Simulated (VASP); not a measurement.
# Gap, carriers and strain in PbO, part 8 of 11

Wanted: where the band edges of PbO lie, how heavy the carriers are and how strain moves the gap. The start is a cell from a database of measured crystal structures.

VASP 6.6.1, plane waves and PAW; the level of theory is named at each step.

So far. Step 12 (Bands of the strained cell, strain hydrostatic 0.5 %): The run ends at a pressure of -2.16 GPa, with forces up to 3.4e-4 eV/Å.

The database entry behind the starting cell differs from later determinations by our own check (an axis about 0.4 % long against later determinations), so it need not match the best structure at ambient conditions.

**16. Bands of the strained cell, strain along x 0.5 %**

Level of this step: LDA; plane waves and PAW (Pb_d, O) (VASP).

The input, INCAR:

```
SYSTEM = PbO
PREC = Accurate
ENCUT = 520
EDIFF = 1E-06
NELM = 100
ISMEAR = 0
SIGMA = 0.02
LREAL = .FALSE.
ALGO = Normal
GGA = CA
NBANDS = 34
LORBIT = 11
LWAVE = .FALSE.
LCHARG = .FALSE.
KPAR = 4
ISIF = 2
```

The input, POSCAR:

```
PbO
1.0
    4.0099500000      0.0000000000      0.0000000000
    0.0000000000      3.9900000000      0.0000000000
    0.0000000000      0.0000000000      5.0100000000
Pb O
2 2
Direct
    0.0000000000      0.5000000000      0.2326274126
    0.5000000000      0.0000000000      0.7673725874
    0.0000000000      0.0000000000      0.9989570164
    0.5000000000      0.5000000000      0.0010429836
```

The input, KPOINTS:

```
Automatic mesh
0
Gamma
8 8 6
0 0 0
```

The input, KPOINTS_OPT:

```
Line mode
16
Line-mode
Reciprocal
  0.00000000   0.00000000   0.00000000 GAMMA
  0.00000000  -0.50000000   0.00000000 X

  0.00000000  -0.50000000   0.00000000 X
 -0.50000000  -0.50000000   0.00000000 S

 -0.50000000  -0.50000000   0.00000000 S
 -0.50000000   0.00000000   0.00000000 Y

 -0.50000000   0.00000000   0.00000000 Y
  0.00000000   0.00000000   0.00000000 GAMMA

  0.00000000   0.00000000   0.00000000 GAMMA
  0.00000000   0.00000000  -0.50000000 Z

  0.00000000   0.00000000  -0.50000000 Z
  0.00000000  -0.50000000  -0.50000000 U

  0.00000000  -0.50000000  -0.50000000 U
 -0.50000000  -0.50000000  -0.50000000 R

 -0.50000000  -0.50000000  -0.50000000 R
 -0.50000000   0.00000000  -0.50000000 T

 -0.50000000   0.00000000  -0.50000000 T
  0.00000000   0.00000000  -0.50000000 Z

 -0.50000000   0.00000000   0.00000000 Y
 -0.50000000   0.00000000  -0.50000000 T

  0.00000000  -0.50000000  -0.50000000 U
  0.00000000  -0.50000000   0.00000000 X

 -0.50000000  -0.50000000   0.00000000 S
 -0.50000000  -0.50000000  -0.50000000 R
```

The projector-augmented-wave data sets are Pb_d and O (LDA family, release 64).

Command:

```console
> mpirun -np 4 vasp_std
```

The log of the run:

```text
[... set-up lines as in an earlier step ...]
 entering main loop
       N       E                     dE             d eps       ncg     rms          rms(c)
DAV:   1     0.466864594504E+03    0.46686E+03   -0.18806E+04  6802   0.140E+03
DAV:   2     0.311236487295E+02   -0.43574E+03   -0.40620E+03  6938   0.395E+02
DAV:   3    -0.261344592396E+02   -0.57258E+02   -0.55533E+02  8036   0.156E+02
DAV:   4    -0.287322317004E+02   -0.25978E+01   -0.25884E+01  8228   0.344E+01
[...]
DAV:  12    -0.243837746942E+02    0.28611E-04   -0.14253E-04 10328   0.900E-02    0.197E-02
DAV:  13    -0.243837712384E+02    0.34558E-05   -0.37022E-05  7858   0.320E-02    0.372E-03
DAV:  14    -0.243837711267E+02    0.11172E-06   -0.13472E-06  5500   0.887E-03
   1 F= -.24383771E+02 E0= -.24383771E+02  d E =-.138515E-28
 Start KPOINTS_OPT (optional k-point list driver)
k-point batch [1-100\192]
       N       E                     dE             ncg
DAV:   1     0.222626146529E+05   -0.56330E+05     6818
DAV:   2    -0.196735126644E+05   -0.41936E+05     6914
DAV:   3    -0.249963420806E+05   -0.53228E+04     8240
DAV:   4    -0.252485157942E+05   -0.25217E+03     8170
[...]
DAV:   8    -0.252575170503E+05   -0.87761E-04     8190
DAV:   9    -0.252575170530E+05   -0.26949E-05     5584
DAV:  10    -0.252575170533E+05   -0.33550E-06     4870
k-point batch [101-192\192]
       N       E                     dE             ncg
DAV:   1     0.299055035148E+05   -0.88835E+05     6272
DAV:   2    -0.873146643547E+04   -0.38637E+05     6386
DAV:   3    -0.136334133649E+05   -0.49019E+04     7554
DAV:   4    -0.138598487535E+05   -0.22644E+03     7478
[...]
DAV:   8    -0.138679238836E+05   -0.61499E-04     7416
DAV:   9    -0.138679238848E+05   -0.12327E-05     5188
DAV:  10    -0.138679238851E+05   -0.35840E-06     4160
```

The job ended after 3 min (4 MPI ranks of AMD EPYC 7R43, shared host; peak memory 1.7 GiB; 12 min of CPU time).

Parts of OUTCAR (step 16):

```text
  Total       -1.1728196     -1.1536343     -0.5044878      0.0000000      0.0000000      0.0000000
  in kB      -23.4418679    -23.0583990    -10.0835090      0.0000000      0.0000000      0.0000000
  external PRESSURE =     -18.8612586 kB  Pullay stress =       0.0000000 kB

 POSITION                                       TOTAL-FORCE (eV/Angst)
 -----------------------------------------------------------------------------------
      0.00000      1.99500      1.16546         0.000000      0.000000     -0.001011
      2.00497      0.00000      3.84454         0.000000      0.000000      0.001011
      0.00000      0.00000      5.00477         0.000000      0.000000     -0.000724
      2.00497      1.99500      0.00523         0.000000      0.000000      0.000724
 -----------------------------------------------------------------------------------
    total drift:                                0.000000      0.000000      0.000000

  FREE ENERGIE OF THE ION-ELECTRON SYSTEM (eV)
  ---------------------------------------------------
  free  energy   TOTEN  =       -24.3837711267 eV

  energy  without entropy=      -24.3837711267  energy(sigma->0) =      -24.38377113

[... 2 parts as in an earlier step ...]

[... 1 further part left out ...]
[key lines of the parts left out:]
E-fermi :   4.8623
```

Electronic bands along the path, in eV, zero at the valence-band top; v1 is the highest filled band, c1 the lowest empty one:

```tsv
point	v4	v3	v2	v1	c1	c2	c3	c4
Γ	-1.74	-1.74	-1.69	-0.03	2.26	5.23	5.64	5.70
0.53 of the way	-2.52	-2.19	-2.01	-0.20	3.48	3.52	5.36	5.99
X	-3.09	-3.09	-1.58	-1.58	3.34	3.34	6.39	6.39
0.47 of the way	-2.22	-2.22	-1.44	-1.44	2.66	2.66	5.44	5.44
S	-1.57	-1.57	-1.09	-1.09	1.27	1.27	5.27	5.27
0.53 of the way	-2.22	-2.22	-1.43	-1.43	2.68	2.68	5.45	5.45
Y	-3.07	-3.07	-1.59	-1.59	3.37	3.37	6.35	6.35
0.47 of the way	-2.53	-2.19	-1.98	-0.22	3.48	3.54	5.33	6.04
Γ	-1.74	-1.74	-1.69	-0.03	2.26	5.23	5.64	5.70
0.47 of the way	-1.75	-1.75	-1.71	-0.27	1.87	4.61	4.67	4.89
Z	-1.76	-1.76	-1.73	-0.83	1.70	3.98	4.04	4.15
0.53 of the way	-2.40	-2.21	-1.14	-0.83	2.30	3.03	4.68	6.59
U	-3.06	-3.06	-0.93	-0.93	3.06	3.06	6.28	6.28
0.47 of the way	-1.90	-1.90	-1.36	-1.36	3.39	3.39	4.70	4.70
R	-2.16	-2.16	-1.09	-1.09	3.53	3.53	4.67	4.67
0.53 of the way	-1.88	-1.88	-1.35	-1.35	3.39	3.39	4.69	4.69
T	-3.04	-3.04	-0.93	-0.93	3.04	3.04	6.30	6.30
0.47 of the way	-2.38	-2.20	-1.13	-0.84	2.27	3.01	4.73	6.61
Z	-1.76	-1.76	-1.73	-0.83	1.70	3.98	4.04	4.15
jump to Y	-3.07	-3.07	-1.59	-1.59	3.37	3.37	6.35	6.35
0.47 of the way	-3.06	-3.06	-1.25	-1.25	3.22	3.22	6.50	6.50
T	-3.04	-3.04	-0.93	-0.93	3.04	3.04	6.30	6.30
jump to U	-3.06	-3.06	-0.93	-0.93	3.06	3.06	6.28	6.28
0.47 of the way	-3.07	-3.07	-1.18	-1.18	3.18	3.18	6.43	6.43
X	-3.09	-3.09	-1.58	-1.58	3.34	3.34	6.39	6.39
jump to S	-1.57	-1.57	-1.09	-1.09	1.27	1.27	5.27	5.27
```

Of the projections kept (Pb, O), the largest for each band there; the rest of the weight can lie on other orbitals:

```tsv
point	v4	v3	v2	v1	c1	c2	c3	c4
Γ	O 0.90	O 0.90	O 0.93	O 0.61	Pb 0.82	Pb 0.93	Pb 0.64	Pb 0.64
X	O 0.80	O 0.80	O 0.61	O 0.61	Pb 0.58	Pb 0.58	Pb 0.56	Pb 0.56
S	Pb 0.57	Pb 0.57	O 0.97	O 0.97	Pb 0.83	Pb 0.83	Pb 0.87	Pb 0.87
Y	O 0.80	O 0.80	O 0.61	O 0.61	Pb 0.58	Pb 0.58	Pb 0.56	Pb 0.56
Γ	O 0.90	O 0.90	O 0.93	O 0.61	Pb 0.82	Pb 0.93	Pb 0.64	Pb 0.64
Z	O 0.89	O 0.89	O 0.93	O 0.79	Pb 0.92	Pb 0.91	Pb 0.92	Pb 0.88
```

For the least gap on mesh and path, step 8 gave 1.24 eV; this run, with strain along x 0.5 %, gives 1.27 eV.

**17. Strained cell, atoms relaxed**

INCAR: that of step 16 with these lines changed.

```diff
@@ -10,3 +10,3 @@
 GGA = CA
-NBANDS = 34
+NBANDS = 26
 LORBIT = 11
@@ -15,2 +15,5 @@
 KPAR = 4
+IBRION = 2
+NSW = 30
 ISIF = 2
+EDIFFG = -0.003
```

The input, POSCAR:

```
PbO
1.0
    3.9900000000      0.0000000000      0.0000000000
    0.0000000000      3.9700500000      0.0000000000
    0.0000000000      0.0000000000      5.0100000000
Pb O
2 2
Direct
    0.0000000000      0.5000000000      0.2333557641
    0.5000000000      0.0000000000      0.7666442359
    0.0000000000      0.0000000000      0.0000000000
    0.5000000000      0.5000000000      0.0000000000
```

KPOINTS is that of step 16.

Command:

```console
> mpirun -np 4 vasp_std
```

The log of the run:

```text
[... set-up lines as in an earlier step ...]
 entering main loop
       N       E                     dE             d eps       ncg     rms          rms(c)
DAV:   1     0.457175527744E+03    0.45718E+03   -0.19986E+04  5200   0.183E+03
DAV:   2     0.331985883791E+02   -0.42398E+03   -0.41181E+03  5380   0.466E+02
DAV:   3    -0.261446320290E+02   -0.59343E+02   -0.58057E+02  6790   0.189E+02
DAV:   4    -0.287365301477E+02   -0.25919E+01   -0.25811E+01  6118   0.408E+01
[...]
DAV:  12    -0.243925876599E+02    0.40347E-04   -0.22080E-04  7464   0.144E-01    0.403E-02
DAV:  13    -0.243925693149E+02    0.18345E-04   -0.10838E-04  8272   0.844E-02    0.578E-03
DAV:  14    -0.243925691969E+02    0.11798E-06   -0.73490E-06  6742   0.335E-02
   1 F= -.24392569E+02 E0= -.24392569E+02  d E =-.243926E+02
[... from here on, the cycles between the ionic steps are left out ...]
   2 F= -.24392894E+02 E0= -.24392894E+02  d E =-.324479E-03
   3 F= -.24392929E+02 E0= -.24392929E+02  d E =-.359650E-03
   4 F= -.24392929E+02 E0= -.24392929E+02  d E =-.359967E-03
   5 F= -.24392969E+02 E0= -.24392969E+02  d E =-.400893E-04
   6 F= -.24392987E+02 E0= -.24392987E+02  d E =-.578794E-04
[...]
reached required accuracy - stopping structural energy minimisation
```

It took 2 min on 4 MPI ranks; peak memory 1.1 GiB.

Parts of OUTCAR (step 17):

```text
  Total       -0.8335710     -0.8171279     -0.4367072      0.0000000      0.0000000      0.0000000
  in kB      -16.8285455    -16.4965849     -8.8164610      0.0000000      0.0000000      0.0000000
  external PRESSURE =     -14.0471971 kB  Pullay stress =       0.0000000 kB

 POSITION                                       TOTAL-FORCE (eV/Angst)
 -----------------------------------------------------------------------------------
      0.00000      1.98503      1.17266         0.000000      0.000000      0.000565
      1.99500      0.00000      3.83734         0.000000      0.000000     -0.000565
      0.00000      0.00000      5.00467         0.000000      0.000000     -0.000362
      1.99500      1.98503      0.00533         0.000000      0.000000      0.000362
 -----------------------------------------------------------------------------------
    total drift:                                0.000000      0.000000     -0.000000

  FREE ENERGIE OF THE ION-ELECTRON SYSTEM (eV)
  ---------------------------------------------------
  free  energy   TOTEN  =       -24.3929870432 eV

  energy  without entropy=      -24.3929870432  energy(sigma->0) =      -24.39298704

[... 2 parts as in an earlier step ...]

[... 2 further parts left out ...]
[key lines of the parts left out:]
E-fermi :   5.0030
```

**18. Bands of the strained cell**

INCAR: that of step 17 with these lines changed.

```diff
@@ -10,3 +10,3 @@
 GGA = CA
-NBANDS = 26
+NBANDS = 34
 LORBIT = 11
@@ -15,5 +15,2 @@
 KPAR = 4
-IBRION = 2
-NSW = 30
 ISIF = 2
-EDIFFG = -0.003
```

The input, POSCAR:

```
PbO
1.0
    3.9900000000      0.0000000000      0.0000000000
    0.0000000000      3.9700500000      0.0000000000
    0.0000000000      0.0000000000      5.0100000000
Pb O
2 2
Direct
    0.0000000000      0.5000000000      0.2340629304
    0.5000000000      0.0000000000      0.7659370696
    0.0000000000      0.0000000000      0.9989351299
    0.5000000000      0.5000000000      0.0010648701
```

KPOINTS is that of step 17.

KPOINTS_OPT is that of step 16.

Command:

```console
> mpirun -np 4 vasp_std
```

The log of the run:

```text
[... set-up lines as in an earlier step ...]
 entering main loop
       N       E                     dE             d eps       ncg     rms          rms(c)
DAV:   1     0.467168882106E+03    0.46717E+03   -0.18759E+04  6800   0.140E+03
DAV:   2     0.310446653511E+02   -0.43612E+03   -0.40626E+03  6978   0.396E+02
DAV:   3    -0.261670413351E+02   -0.57212E+02   -0.55417E+02  8012   0.156E+02
DAV:   4    -0.287279286823E+02   -0.25609E+01   -0.25518E+01  8240   0.344E+01
[...]
DAV:  12    -0.243929911187E+02    0.29327E-04   -0.14499E-04 10220   0.902E-02    0.209E-02
DAV:  13    -0.243929871073E+02    0.40114E-05   -0.38326E-05  7922   0.324E-02    0.344E-03
DAV:  14    -0.243929870336E+02    0.73775E-07   -0.12127E-06  5150   0.906E-03
   1 F= -.24392987E+02 E0= -.24392987E+02  d E =-.593981E-12
 Start KPOINTS_OPT (optional k-point list driver)
k-point batch [1-100\192]
       N       E                     dE             ncg
DAV:   1     0.224746966749E+05   -0.57265E+05     6808
DAV:   2    -0.193549628351E+05   -0.41830E+05     6880
DAV:   3    -0.246408289872E+05   -0.52859E+04     8114
DAV:   4    -0.248875298653E+05   -0.24670E+03     8222
[...]
DAV:   8    -0.248962858585E+05   -0.72905E-04     8026
DAV:   9    -0.248962858598E+05   -0.12120E-05     5720
DAV:  10    -0.248962858601E+05   -0.33532E-06     4858
k-point batch [101-192\192]
       N       E                     dE             ncg
DAV:   1     0.300814807305E+05   -0.89779E+05     6272
DAV:   2    -0.856329369934E+04   -0.38645E+05     6410
DAV:   3    -0.134756028608E+05   -0.49123E+04     7522
DAV:   4    -0.137024687083E+05   -0.22687E+03     7502
[...]
DAV:   8    -0.137105624868E+05   -0.95398E-04     7512
DAV:   9    -0.137105624878E+05   -0.10522E-05     5240
DAV:  10    -0.137105624881E+05   -0.28137E-06     4058
```

Wall time 2.8 min (4 MPI ranks); peak memory 1.6 GiB.

From OUTCAR (step 18):

```text
  Total       -0.8317872     -0.8157340     -0.4353010      0.0000000      0.0000000      0.0000000
  in kB      -16.7925334    -16.4684434     -8.7880719      0.0000000      0.0000000      0.0000000
  external PRESSURE =     -14.0163496 kB  Pullay stress =       0.0000000 kB

 POSITION                                       TOTAL-FORCE (eV/Angst)
 -----------------------------------------------------------------------------------
      0.00000      1.98503      1.17266         0.000000      0.000000      0.000799
      1.99500      0.00000      3.83734         0.000000      0.000000     -0.000799
      0.00000      0.00000      5.00467         0.000000      0.000000     -0.000272
      1.99500      1.98503      0.00533         0.000000      0.000000      0.000272
 -----------------------------------------------------------------------------------
    total drift:                                0.000000     -0.000000      0.000000

  FREE ENERGIE OF THE ION-ELECTRON SYSTEM (eV)
  ---------------------------------------------------
  free  energy   TOTEN  =       -24.3929870336 eV

  energy  without entropy=      -24.3929870335  energy(sigma->0) =      -24.39298703

[... 2 parts as in an earlier step ...]

[... 1 further part left out ...]
[key lines of the parts left out:]
E-fermi :   4.9309
```

The run ends at a pressure of -1.40 GPa, with forces up to 8.0e-4 eV/Å.

**19. Strained cell, atoms relaxed**

INCAR: that of step 18 with these lines changed.

```diff
@@ -10,3 +10,3 @@
 GGA = CA
-NBANDS = 34
+NBANDS = 26
 LORBIT = 11
@@ -15,2 +15,5 @@
 KPAR = 4
+IBRION = 2
+NSW = 30
 ISIF = 2
+EDIFFG = -0.003
```

The input, POSCAR:

```
PbO
1.0
    3.9900000000      0.0000000000      0.0000000000
    0.0000000000      4.0099500000      0.0000000000
    0.0000000000      0.0000000000      5.0100000000
Pb O
2 2
Direct
    0.0000000000      0.5000000000      0.2333557641
    0.5000000000      0.0000000000      0.7666442359
    0.0000000000      0.0000000000      0.0000000000
    0.5000000000      0.5000000000      0.0000000000
```

KPOINTS is that of step 18.

Command:

```console
> mpirun -np 4 vasp_std
```

The log of the run:

```text
[... set-up lines as in an earlier step ...]
 entering main loop
       N       E                     dE             d eps       ncg     rms          rms(c)
DAV:   1     0.458670825400E+03    0.45867E+03   -0.20048E+04  5200   0.183E+03
DAV:   2     0.336926693736E+02   -0.42498E+03   -0.41288E+03  5344   0.468E+02
DAV:   3    -0.261414143105E+02   -0.59834E+02   -0.58402E+02  6800   0.190E+02
DAV:   4    -0.287484017975E+02   -0.26070E+01   -0.25948E+01  6106   0.413E+01
[...]
DAV:  12    -0.243833644422E+02    0.44281E-04   -0.23177E-04  7582   0.151E-01    0.367E-02
DAV:  13    -0.243833498234E+02    0.14619E-04   -0.95411E-05  7616   0.753E-02    0.516E-03
DAV:  14    -0.243833495889E+02    0.23443E-06   -0.53476E-06  5822   0.309E-02
   1 F= -.24383350E+02 E0= -.24383350E+02  d E =-.243833E+02
[... from here on, the cycles between the ionic steps are left out ...]
   2 F= -.24383668E+02 E0= -.24383668E+02  d E =-.318864E-03
   3 F= -.24383718E+02 E0= -.24383718E+02  d E =-.368711E-03
   4 F= -.24383720E+02 E0= -.24383720E+02  d E =-.370284E-03
   5 F= -.24383720E+02 E0= -.24383720E+02  d E =-.370094E-03
   6 F= -.24383755E+02 E0= -.24383755E+02  d E =-.356451E-04
   7 F= -.24383771E+02 E0= -.24383771E+02  d E =-.514497E-04
[...]
reached required accuracy - stopping structural energy minimisation
```

Run time: 2.5 min. Hardware: 4 MPI ranks; peak memory 1 GiB; 10 min of CPU time.

From OUTCAR (step 19):

```text
  Total       -1.1545552     -1.1742817     -0.5051165      0.0000000      0.0000000      0.0000000
  in kB      -23.0768056    -23.4710929    -10.0960749      0.0000000      0.0000000      0.0000000
  external PRESSURE =     -18.8813245 kB  Pullay stress =       0.0000000 kB

 POSITION                                       TOTAL-FORCE (eV/Angst)
 -----------------------------------------------------------------------------------
      0.00000      2.00497      1.16546         0.000000      0.000000     -0.002140
      1.99500      0.00000      3.84454         0.000000      0.000000      0.002140
      0.00000      0.00000      0.00523         0.000000      0.000000      0.000781
      1.99500      2.00497      5.00477         0.000000      0.000000     -0.000781
 -----------------------------------------------------------------------------------
    total drift:                                0.000000     -0.000000      0.000000

  FREE ENERGIE OF THE ION-ELECTRON SYSTEM (eV)
  ---------------------------------------------------
  free  energy   TOTEN  =       -24.3837711328 eV

  energy  without entropy=      -24.3837711328  energy(sigma->0) =      -24.38377113

[... 2 parts as in an earlier step ...]

[... 2 further parts left out ...]
[key lines of the parts left out:]
E-fermi :   4.8731
```

(Part 8 of 11 ends here.)

[Lines on the potential files, build, host, timing and source positions are cut from VASP's logs without a mark.]

[Logs are printed without paths, hosts, clocks, repeated set-up lines and the standing remarks that a program may print on its own settings, such as how far it seeks lower states.]

[Hosts, paths, dates, database ids (printed as entryN), source tags and the programs' standing remarks are cut or masked in the printed files.]

[In band tables of VASP the shares of atoms and orbitals are scaled to a sum of 1 inside the atoms' spheres.]
